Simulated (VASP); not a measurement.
## AlP: lattice, stiffness and zone-centre modes

What lattice, stiffness and vibrations does AlP have at one level of theory? The starting structure is a computed structure from the Materials Project. All runs use LDA.

Method: Kohn-Sham DFT with plane waves and PAW; LDA, in VASP 6.6.1.

## 1. The structure

It takes space group F-43m (No. 216, cubic). The conventional cell has a = 5.473 Å, b = 5.473 Å, c = 5.473 Å, α = 90.00°, β = 90.00°, γ = 90.00°. Nearest to P lie 4 Al at 2.37 Å. Nearest to Al lie 4 P at 2.37 Å. Farther neighbours are not listed.

Coordinates:

```
P Al
1.0
     0.00000    2.73648    2.73648
     2.73648    0.00000    2.73648
     2.73648    2.73648    0.00000
P Al
1 1
Direct
  0.25000 0.25000 0.25000
  0.00000 0.00000 0.00000
```

## 2. Relaxation

This run starts from the cell of an earlier relaxation, which isn't shown; the restart sets up the plane waves anew.

Contents of INCAR:

```
SYSTEM = AlP
PREC = Accurate
ENCUT = 500
EDIFF = 1E-07
NELM = 100
ISMEAR = 0
SIGMA = 0.03
LREAL = .FALSE.
ALGO = Normal
GGA = CA
NBANDS = 10
LORBIT = 11
LWAVE = .FALSE.
LCHARG = .FALSE.
KPAR = 4
IBRION = 2
NSW = 50
ISIF = 3
EDIFFG = -0.002
```

Contents of POSCAR:

```
AlP
1.0
    0.0000000000      2.7175295098      2.7175295098
    2.7175295098      0.0000000000      2.7175295098
    2.7175295098      2.7175295098      0.0000000000
P Al
1 1
Direct
    0.2500000000      0.2500000000      0.2500000000
    0.0000000000      0.0000000000      0.0000000000
```

Contents of KPOINTS:

```
Automatic mesh
0
Gamma
8 8 8
0 0 0
```

The projector-augmented-wave data sets are P and Al (LDA family, release 64).

The run is started by

```
$ mpirun -np 4 vasp_std
```

Log:

```text
[banner, memory and clock lines left out]
running    4 mpi-ranks, on    1 nodes
 distrk:  each k-point on    1 cores,    4 groups
 distr:  one band on    1 cores,    1 groups

 POSCAR found type information on POSCAR P Al
 POSCAR found :  2 types and       2 ions
 LDA part: xc-table for (Slater(with rela. corr.)+CA(PZ))
 , standard interpolation
 POSCAR, INCAR and KPOINTS ok, starting setup
 FFT: planning ... GRIDC
 FFT: planning ... GRID_SOFT
 FFT: planning ... GRID
 WAVECAR not read
 entering main loop
       N       E                     dE             d eps       ncg     rms          rms(c)
DAV:   1     0.101020333605E+02    0.10102E+02   -0.30301E+03   580   0.590E+02
DAV:   2    -0.109463013829E+02   -0.21048E+02   -0.20159E+02   738   0.910E+01
DAV:   3    -0.118428676040E+02   -0.89657E+00   -0.89507E+00   760   0.186E+01
DAV:   4    -0.118495421871E+02   -0.66746E-02   -0.66738E-02   708   0.198E+00
DAV:   5    -0.118496131072E+02   -0.70920E-04   -0.70920E-04   716   0.188E-01    0.470E+00
DAV:   6    -0.114832798104E+02    0.36633E+00   -0.73156E-01   630   0.337E+00    0.293E+00
DAV:   7    -0.114174765829E+02    0.65803E-01   -0.23220E-01   734   0.203E+00    0.146E+00
DAV:   8    -0.114124006431E+02    0.50759E-02   -0.17652E-02   622   0.658E-01    0.186E-01
DAV:   9    -0.114122432695E+02    0.15737E-03   -0.11667E-03   644   0.185E-01    0.571E-02
DAV:  10    -0.114122568223E+02   -0.13553E-04   -0.41212E-05   668   0.364E-02    0.173E-02
DAV:  11    -0.114122588406E+02   -0.20183E-05   -0.43997E-06   718   0.121E-02    0.129E-02
DAV:  12    -0.114122586210E+02    0.21965E-06   -0.14928E-06   642   0.527E-03    0.242E-03
DAV:  13    -0.114122586109E+02    0.10040E-07   -0.55529E-08   366   0.138E-03
   1 F= -.11412259E+02 E0= -.11412259E+02  d E =-.114123E+02
 curvature:   0.00 expect dE= 0.000E+00 dE for cont linesearch  0.000E+00
 trial: gam= 0.00000 g(F)=  0.122E-50 g(S)=  0.221E-06 ort = 0.000E+00 (trialstep = 0.100E+01)
 search vector abs. value=  0.221E-06
 reached required accuracy - stopping structural energy minimisation
```

Run time: 2.4 s. Hardware: 4 MPI ranks of Intel Xeon 6975P-C (Granite Rapids), shared host; peak memory 0.5 GiB; 7.4 s of CPU time.

Lines that name or quote the potential files are left out of all logs, and their timing lines are given in words.

OUTCAR, selected parts (step 2):

```text
ion  position               nearest neighbor table
   1  0.250  0.250  0.250-   2 2.35   2 2.35   2 2.35   2 2.35
   2  0.000  0.000  0.000-   1 2.35   1 2.35   1 2.35   1 2.35

  LATTYP: Found a face centered cubic cell.
 ALAT       =     5.4350590196

 Subroutine GETGRP returns: Found 24 space group operations
 (whereof 24 operations were pure point group operations)

The static configuration has the point symmetry T_d .

 Found     29 irreducible k-points:

   k-points           NKPTS =     29   k-points in BZ     NKDIM =     29   number of bands    NBANDS=     10

   dimension x,y,z NGX =    28 NGY =   28 NGZ =   28
   dimension x,y,z NGXF=    56 NGYF=   56 NGZF=   56

   ENCUT  =  500.0 eV  36.75 Ry    6.06 a.u.   7.01  7.01  7.01*2*pi/ulx,y,z

   NELECT =       8.0000    total number of electrons

 k-points in reciprocal lattice and weights: Automatic mesh
   0.00000000  0.00000000  0.00000000       0.002
   0.12500000  0.00000000  0.00000000       0.016
   0.25000000  0.00000000  0.00000000       0.016
   0.37500000  0.00000000  0.00000000       0.016
   0.50000000  0.00000000  0.00000000       0.008
   0.12500000  0.12500000  0.00000000       0.012
   0.25000000  0.12500000  0.00000000       0.047
   0.37500000  0.12500000  0.00000000       0.047
   0.50000000  0.12500000  0.00000000       0.047
[...]
-0.37500000  0.50000000  0.12500000       0.023
  -0.25000000  0.50000000  0.25000000       0.012

 average (electrostatic) potential at core
       1 -83.6266       2 -73.1282

 E-fermi :   4.7557

 k-point     1 :       0.0000    0.0000    0.0000
  band No.  band energies     occupation
      1      -7.0071      2.00000
      2       4.5775      2.00000
      3       4.5775      2.00000
      4       4.5775      2.00000
      5       7.8135      0.00000
      6       9.0689      0.00000
      7       9.0689      0.00000
      8       9.0689      0.00000
      9      13.4058      0.00000
    ...

 k-point     2 :       0.1250    0.0000    0.0000
  band No.  band energies     occupation
      1      -6.8310      2.00000
      2       3.3262      2.00000
      3       4.4256      2.00000
      4       4.4256      2.00000
      5       8.2193      0.00000
      6       9.3569      0.00000
      7       9.3569      0.00000
      8       9.6074      0.00000
      9      12.8889      0.00000
    ...

 k-point     3 :       0.2500    0.0000    0.0000
  band No.  band energies     occupation
      1      -6.3341      2.00000
      2       1.3427      2.00000
      3       4.1257      2.00000
      4       4.1257      2.00000
      5       7.8167      0.00000
      6       9.6608      0.00000
      7       9.6608      0.00000
      8      11.4471      0.00000
      9      12.8568      0.00000
    ...

  Total       -0.0017460     -0.0017460     -0.0017460      0.0000000      0.0000000      0.0000000
  in kB       -0.0696933     -0.0696933     -0.0696933      0.0000000      0.0000000      0.0000000
  external PRESSURE =      -0.0696933 kB  Pullay stress =       0.0000000 kB

  energy-cutoff  :      500.00
  volume of cell :       40.14
      direct lattice vectors                 reciprocal lattice vectors
     0.000000000  2.717529510  2.717529510    -0.183990642  0.183990642  0.183990642
     2.717529510  0.000000000  2.717529510     0.183990642 -0.183990642  0.183990642
     2.717529510  2.717529510  0.000000000     0.183990642  0.183990642 -0.183990642

 POSITION                                       TOTAL-FORCE (eV/Angst)
 -----------------------------------------------------------------------------------
      1.35876      1.35876      1.35876        -0.000000      0.000000     -0.000000
      0.00000      0.00000      0.00000         0.000000     -0.000000      0.000000
 -----------------------------------------------------------------------------------
    total drift:                               -0.000000     -0.000000      0.000000

  FREE ENERGIE OF THE ION-ELECTRON SYSTEM (eV)
  ---------------------------------------------------
  free  energy   TOTEN  =       -11.4122586109 eV

  energy  without entropy=      -11.4122586109  energy(sigma->0) =      -11.41225861

 reached required accuracy - stopping structural energy minimisation

 total charge
# of ion       s       p       d       tot
------------------------------------------
    1        1.014   1.603   0.000   2.617
    2        0.404   0.399   0.000   0.803
--------------------------------------------------
tot          1.419   2.002   0.000   3.420

[... 3 further parts left out ...]
```

CONTCAR:

```
AlP
   1.00000000000000
     0.0000000000000000    2.7175295097999999    2.7175295097999999
     2.7175295097999999    0.0000000000000000    2.7175295097999999
     2.7175295097999999    2.7175295097999999    0.0000000000000000
  P               Al
     1     1
Direct
     0.2500000000000000    0.2500000000000000    0.2500000000000000
     0.0000000000000000    0.0000000000000000    0.0000000000000000
```

The run keeps the 24 symmetry operations of its start, so it cannot find a distortion of lower symmetry.

The relaxed cell holds 20.069 Å³ an atom, with a = 5.435 Å (-0.7 % against the database cell). Pressures at 0.985 and 1.015 times this volume, from two more relaxations that aren't shown, give a bulk modulus of 90.3 GPa.

## 3. Elastic constants

Contents of INCAR:

```
SYSTEM = AlP
PREC = Accurate
ENCUT = 700
EDIFF = 1E-08
NELM = 100
ISMEAR = 0
SIGMA = 0.03
LREAL = .FALSE.
ALGO = Normal
GGA = CA
NBANDS = 10
LORBIT = 11
LWAVE = .FALSE.
LCHARG = .FALSE.
KPAR = 4
IBRION = 6
NFREE = 2
POTIM = 0.015
ISIF = 3
NSW = 1
```

POSCAR is that of step 2.

KPOINTS is that of step 2.

The run is started by

```
$ mpirun -np 4 vasp_std
```

Log:

```text
[... set-up lines as in an earlier step ...]
 entering main loop
       N       E                     dE             d eps       ncg     rms          rms(c)
DAV:   1     0.156503311443E+02    0.15650E+02   -0.39431E+03   580   0.811E+02
DAV:   2    -0.106871285007E+02   -0.26337E+02   -0.25454E+02   736   0.104E+02
DAV:   3    -0.118420622520E+02   -0.11549E+01   -0.11525E+01   742   0.223E+01
DAV:   4    -0.118500836347E+02   -0.80214E-02   -0.80204E-02   734   0.207E+00
[...]
DAV:  11    -0.114127363971E+02   -0.19849E-05   -0.44253E-06   696   0.122E-02    0.128E-02
DAV:  12    -0.114127361748E+02    0.22236E-06   -0.14872E-06   638   0.527E-03    0.240E-03
DAV:  13    -0.114127361654E+02    0.93653E-08   -0.56953E-08   678   0.137E-03
   1 F= -.11412736E+02 E0= -.11412736E+02  d E =-.496137E-19
[... from here on, the cycles between the ionic steps are left out ...]
   2 F= -.11409068E+02 E0= -.11409068E+02  d E =-.127106E-19
   3 F= -.11408928E+02 E0= -.11408928E+02  d E =-.281084E-18
   4 F= -.11409068E+02 E0= -.11409068E+02  d E =-.127394E-19
   5 F= -.11408928E+02 E0= -.11408928E+02  d E =-.127726E-16
   6 F= -.11409068E+02 E0= -.11409068E+02  d E =-.127425E-19
   7 F= -.11408928E+02 E0= -.11408928E+02  d E =-.127731E-16
   8 F= -.11410177E+02 E0= -.11410177E+02  d E =-.145463E-14
   9 F= -.11410177E+02 E0= -.11410177E+02  d E =-.540271E-15
  10 F= -.11410177E+02 E0= -.11410177E+02  d E =-.140229E-14
  11 F= -.11410177E+02 E0= -.11410177E+02  d E =-.548063E-15
  12 F= -.11410177E+02 E0= -.11410177E+02  d E =-.144700E-14
  13 F= -.11410177E+02 E0= -.11410177E+02  d E =-.542463E-15
  14 F= -.11411580E+02 E0= -.11411580E+02  d E =-.789654E-14
  15 F= -.11411580E+02 E0= -.11411580E+02  d E =-.765857E-14
  16 F= -.11411579E+02 E0= -.11411579E+02  d E =-.917497E-14
  17 F= -.11411579E+02 E0= -.11411579E+02  d E =-.916312E-14
 Finite differences progress:
  Degree of freedom:   8/  8
  Displacement:        2/  2
  Total:              16/ 16
```

It took 85 s on 4 MPI ranks; peak memory 1.2 GiB; 4.8 min of CPU time.

From OUTCAR (step 3):

```text
  Total        0.0029986      0.0061675      0.0061675      0.0000000     -0.1298377      0.0000000
  in kB        0.1196948      0.2461886      0.2461886      0.0000000     -5.1827286      0.0000000
  external PRESSURE =       0.2040240 kB  Pullay stress =       0.0000000 kB

 POSITION                                       TOTAL-FORCE (eV/Angst)
 -----------------------------------------------------------------------------------
      1.35876      1.35876      1.35876        -0.154212      0.000000      0.000000
     -0.01500      0.00000      0.00000         0.154212     -0.000000     -0.000000
 -----------------------------------------------------------------------------------
    total drift:                                0.000019      0.000000      0.000000

  FREE ENERGIE OF THE ION-ELECTRON SYSTEM (eV)
  ---------------------------------------------------
  free  energy   TOTEN  =       -11.4115794234 eV

  energy  without entropy=      -11.4115794234  energy(sigma->0) =      -11.41157942

[... 1 part as in an earlier step ...]

[... 2 further parts left out ...]
[key lines of the parts left out:]
E-fermi :   4.7593
```

The last energy, forces and stress in OUTCAR belong to the last displaced cell, not to that of POSCAR.

The elastic tensor has C11 = 132.6, C12 = 69.0, C44 = 61.8 GPa; its Hill averages are a bulk modulus of 90.2 and a shear modulus of 47.3 GPa.

## 4. Modes of the relaxed cell

Contents of INCAR:

```
SYSTEM = AlP
PREC = Accurate
ENCUT = 500
EDIFF = 1E-08
NELM = 100
ISMEAR = 0
SIGMA = 0.03
LREAL = .FALSE.
ALGO = Normal
GGA = CA
NBANDS = 10
LORBIT = 11
LWAVE = .FALSE.
LCHARG = .FALSE.
KPAR = 4
IBRION = 8
LEPSILON = .TRUE.
LPEAD = .TRUE.
ISIF = 2
```

POSCAR is that of step 3.

Contents of KPOINTS:

```
Automatic mesh
0
Gamma
14 14 14
0 0 0
```

The run is started by

```
$ mpirun -np 4 vasp_std
```

Log:

```text
[... set-up lines as in an earlier step ...]
 entering main loop
       N       E                     dE             d eps       ncg     rms          rms(c)
DAV:   1     0.102064903626E+02    0.10206E+02   -0.30888E+03  2096   0.593E+02
DAV:   2    -0.110279615212E+02   -0.21234E+02   -0.20176E+02  2802   0.898E+01
DAV:   3    -0.118439861946E+02   -0.81602E+00   -0.81473E+00  2626   0.181E+01
DAV:   4    -0.118500591930E+02   -0.60730E-02   -0.60725E-02  2604   0.188E+00
[...]
DAV:  11    -0.114134055453E+02   -0.21277E-05   -0.46755E-06  2462   0.125E-02    0.131E-02
DAV:  12    -0.114134053109E+02    0.23433E-06   -0.15229E-06  2292   0.534E-03    0.226E-03
DAV:  13    -0.114134053028E+02    0.81496E-08   -0.57123E-08  2354   0.138E-03
   1 F= -.11413405E+02 E0= -.11413405E+02  d E =-.589566E-21
 Linear response reoptimize wavefunctions to high precision
DAV:   1    -0.114134053018E+02    0.99919E-09   -0.37653E-09  2360   0.330E-04
DAV:   2    -0.114134053018E+02    0.53433E-11   -0.36433E-11  1198   0.459E-05
 Linear response to external field (no local field effect), progress :
[...]
RMM:  12    -0.497323376381E-01    0.52676E-08   -0.54730E-09 10586   0.315E-06    0.334E-07
 first order change of Fermi-energy   0.16972E-03
 force on displaced ion       1 direction 1 : -10.283  -0.000  -0.000
 Born effective charge ion    1 direction 1 :  -2.214   0.000   0.000
 Linear response progress:
  Degree of freedom:   2/  2
       N       E                     dE             d eps       ncg     rms          rms(c)
RMM:   1    -0.712302341618E-02   -0.71230E-02   -0.85198E-04 20427   0.572E-01
RMM:   2    -0.593577457789E-02    0.11872E-02   -0.43788E-04 13339   0.136E-01    0.685E-02
RMM:   3    -0.587244936447E-02    0.63325E-04   -0.19630E-05 14094   0.294E-02    0.403E-02
RMM:   4    -0.586756169644E-02    0.48877E-05   -0.11479E-05 13677   0.268E-02    0.614E-03
[...]
RMM:   8    -0.585579488491E-02   -0.33803E-07   -0.15275E-08 14693   0.731E-05    0.295E-05
RMM:   9    -0.585578446151E-02    0.10423E-07    0.20923E-08 15015   0.232E-05    0.287E-06
RMM:  10    -0.585578241121E-02    0.20503E-08    0.66589E-09 15163   0.456E-06    0.144E-06
 first order change of Fermi-energy   0.11504E-04
 force on displaced ion       2 direction 1 : -10.281  -0.000  -0.000
 Born effective charge ion    2 direction 1 :   2.213   0.000   0.000
 Born effective charges drift removed
 Linear response finished
```

Wall time 2.1 min (4 MPI ranks); peak memory 2.5 GiB; 6.7 min of CPU time.

Parts of OUTCAR (step 4):

```text
  Total       -0.0030774     -0.0030774     -0.0030774     -0.0000000      0.0000000      0.0000000
  in kB       -0.1228415     -0.1228415     -0.1228415     -0.0000000      0.0000000      0.0000000
  external PRESSURE =      -0.1228415 kB  Pullay stress =       0.0000000 kB

 POSITION                                       TOTAL-FORCE (eV/Angst)
 -----------------------------------------------------------------------------------
      1.35876      1.35876      1.35876        -0.000000      0.000000     -0.000000
      0.00000      0.00000      0.00000         0.000000      0.000000      0.000000
 -----------------------------------------------------------------------------------
    total drift:                               -0.000000     -0.000000      0.000000

 MACROSCOPIC STATIC DIELECTRIC TENSOR (including local field effects in DFT)
 ------------------------------------------------------
           8.339486    -0.000000    -0.000000
          -0.000000     8.339486     0.000000
           0.000000     0.000000     8.339486
 ------------------------------------------------------

 MACROSCOPIC STATIC DIELECTRIC TENSOR IONIC CONTRIBUTION
 ------------------------------------------------------
           2.146247     0.000000    -0.000000
           0.000000     2.146247    -0.000000
          -0.000000    -0.000000     2.146247
 ------------------------------------------------------

[... 1 part as in an earlier step ...]

[... 1 further part left out ...]
```

The zone-centre modes at 20.069 Å³ an atom are T2 440.3 cm⁻¹.

(Part 1 of 2 ends here.)

[Lines on the potential files, build, host, timing and source positions are cut from VASP's logs without a mark.]

[Logs are printed without paths, hosts, clocks, repeated set-up lines and the standing remarks that a program may print on its own settings, such as how far it seeks lower states.]

[Hosts, paths, dates, database ids (printed as entryN), source tags and the programs' standing remarks are cut or masked in the printed files.]
